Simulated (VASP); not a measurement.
Write the native input for VASP 6.6.1 that does the following.

| Quantity | Value |
| --- | --- |
| Task | single point |
| Functional | PBEsol |
| Potentials or basis | VASP PAW PBE potentials, release 64 (Ta_pv, O, F) |
| Cutoff | 520 eV |
| k mesh | 2 × 2 × 2, shifted |
| Occupations | gaussian, width 0.1 eV |
| Spin | no spin polarisation |
| Dipole correction | no |
| Further INCAR settings | LREAL = Auto; ALGO = Normal; EDIFF = 1e-06; NBANDS = 74; ISYM = 0 |

The structure of TaO2F lies in POSCAR:

```
TaO2F
1.0
    3.9811680000     -3.9811680000      0.0000000000
    3.9811680000      3.9811680000      0.0000000000
    0.0000000000      0.0000000000      7.7734880000
Ta O F
4 8 4
Direct
    0.0000000000      0.0000000000      0.0000000000
    0.5000000000      0.5000000000      0.0000000000
    0.0000000000      0.0000000000      0.5000000000
    0.5000000000      0.5000000000      0.5000000000
    0.0000000000      0.0000000000      0.2500000000
    0.5000000000      0.5000000000      0.2500000000
    0.0000000000      0.0000000000      0.7500000000
    0.5000000000      0.5000000000      0.7500000000
    0.2500000000      0.2500000000      0.0000000000
    0.7500000000      0.7500000000      0.0000000000
    0.7500000000      0.2500000000      0.5000000000
    0.2500000000      0.7500000000      0.5000000000
    0.7500000000      0.2500000000      0.0000000000
    0.2500000000      0.7500000000      0.0000000000
    0.2500000000      0.2500000000      0.5000000000
    0.7500000000      0.7500000000      0.5000000000
```

One way to write it, as run:

INCAR

```
SYSTEM = TaO2F
PREC = Accurate ; ENCUT = 520
EDIFF = 1E-6 ; ISMEAR = 0
SIGMA = 0.1 ; LREAL = Auto
LASPH = .True. ; NELM = 100
ALGO = Normal ; ISIF = 2
LWAVE = .False. ; LCHARG = .False.
GGA = PS ; NBANDS = 74
ISYM = 0
```

KPOINTS

```
Automatic mesh
0
Gamma
  2 2 2
  0.5 0.5 0.5
```

Potentials or basis: VASP PAW PBE potentials, release 64 (Ta_pv, O, F).

Launch:

```bash
$ cat potpaw_PBE.64/Ta_pv/POTCAR potpaw_PBE.64/O/POTCAR potpaw_PBE.64/F/POTCAR > POTCAR
$ mpirun -np 1 vasp_std > vasp.out
```

Results of the run:

| Property | Result |
| --- | --- |
| Pressure | -4.6 GPa |
| Band gap on the k mesh | 2.92 eV |

Caveat: the k points lie up to 0.56 Å⁻¹ apart; the PAW data sets were made with another functional, which shifts forces and pressure a little; spin-orbit coupling is left out, which moves the levels of the heavy elements.

It took 2.1 min on 1 thread of Intel(R) Xeon(R) Platinum 8488C (Sapphire Rapids), on a shared host, peak memory 0.33 GiB.
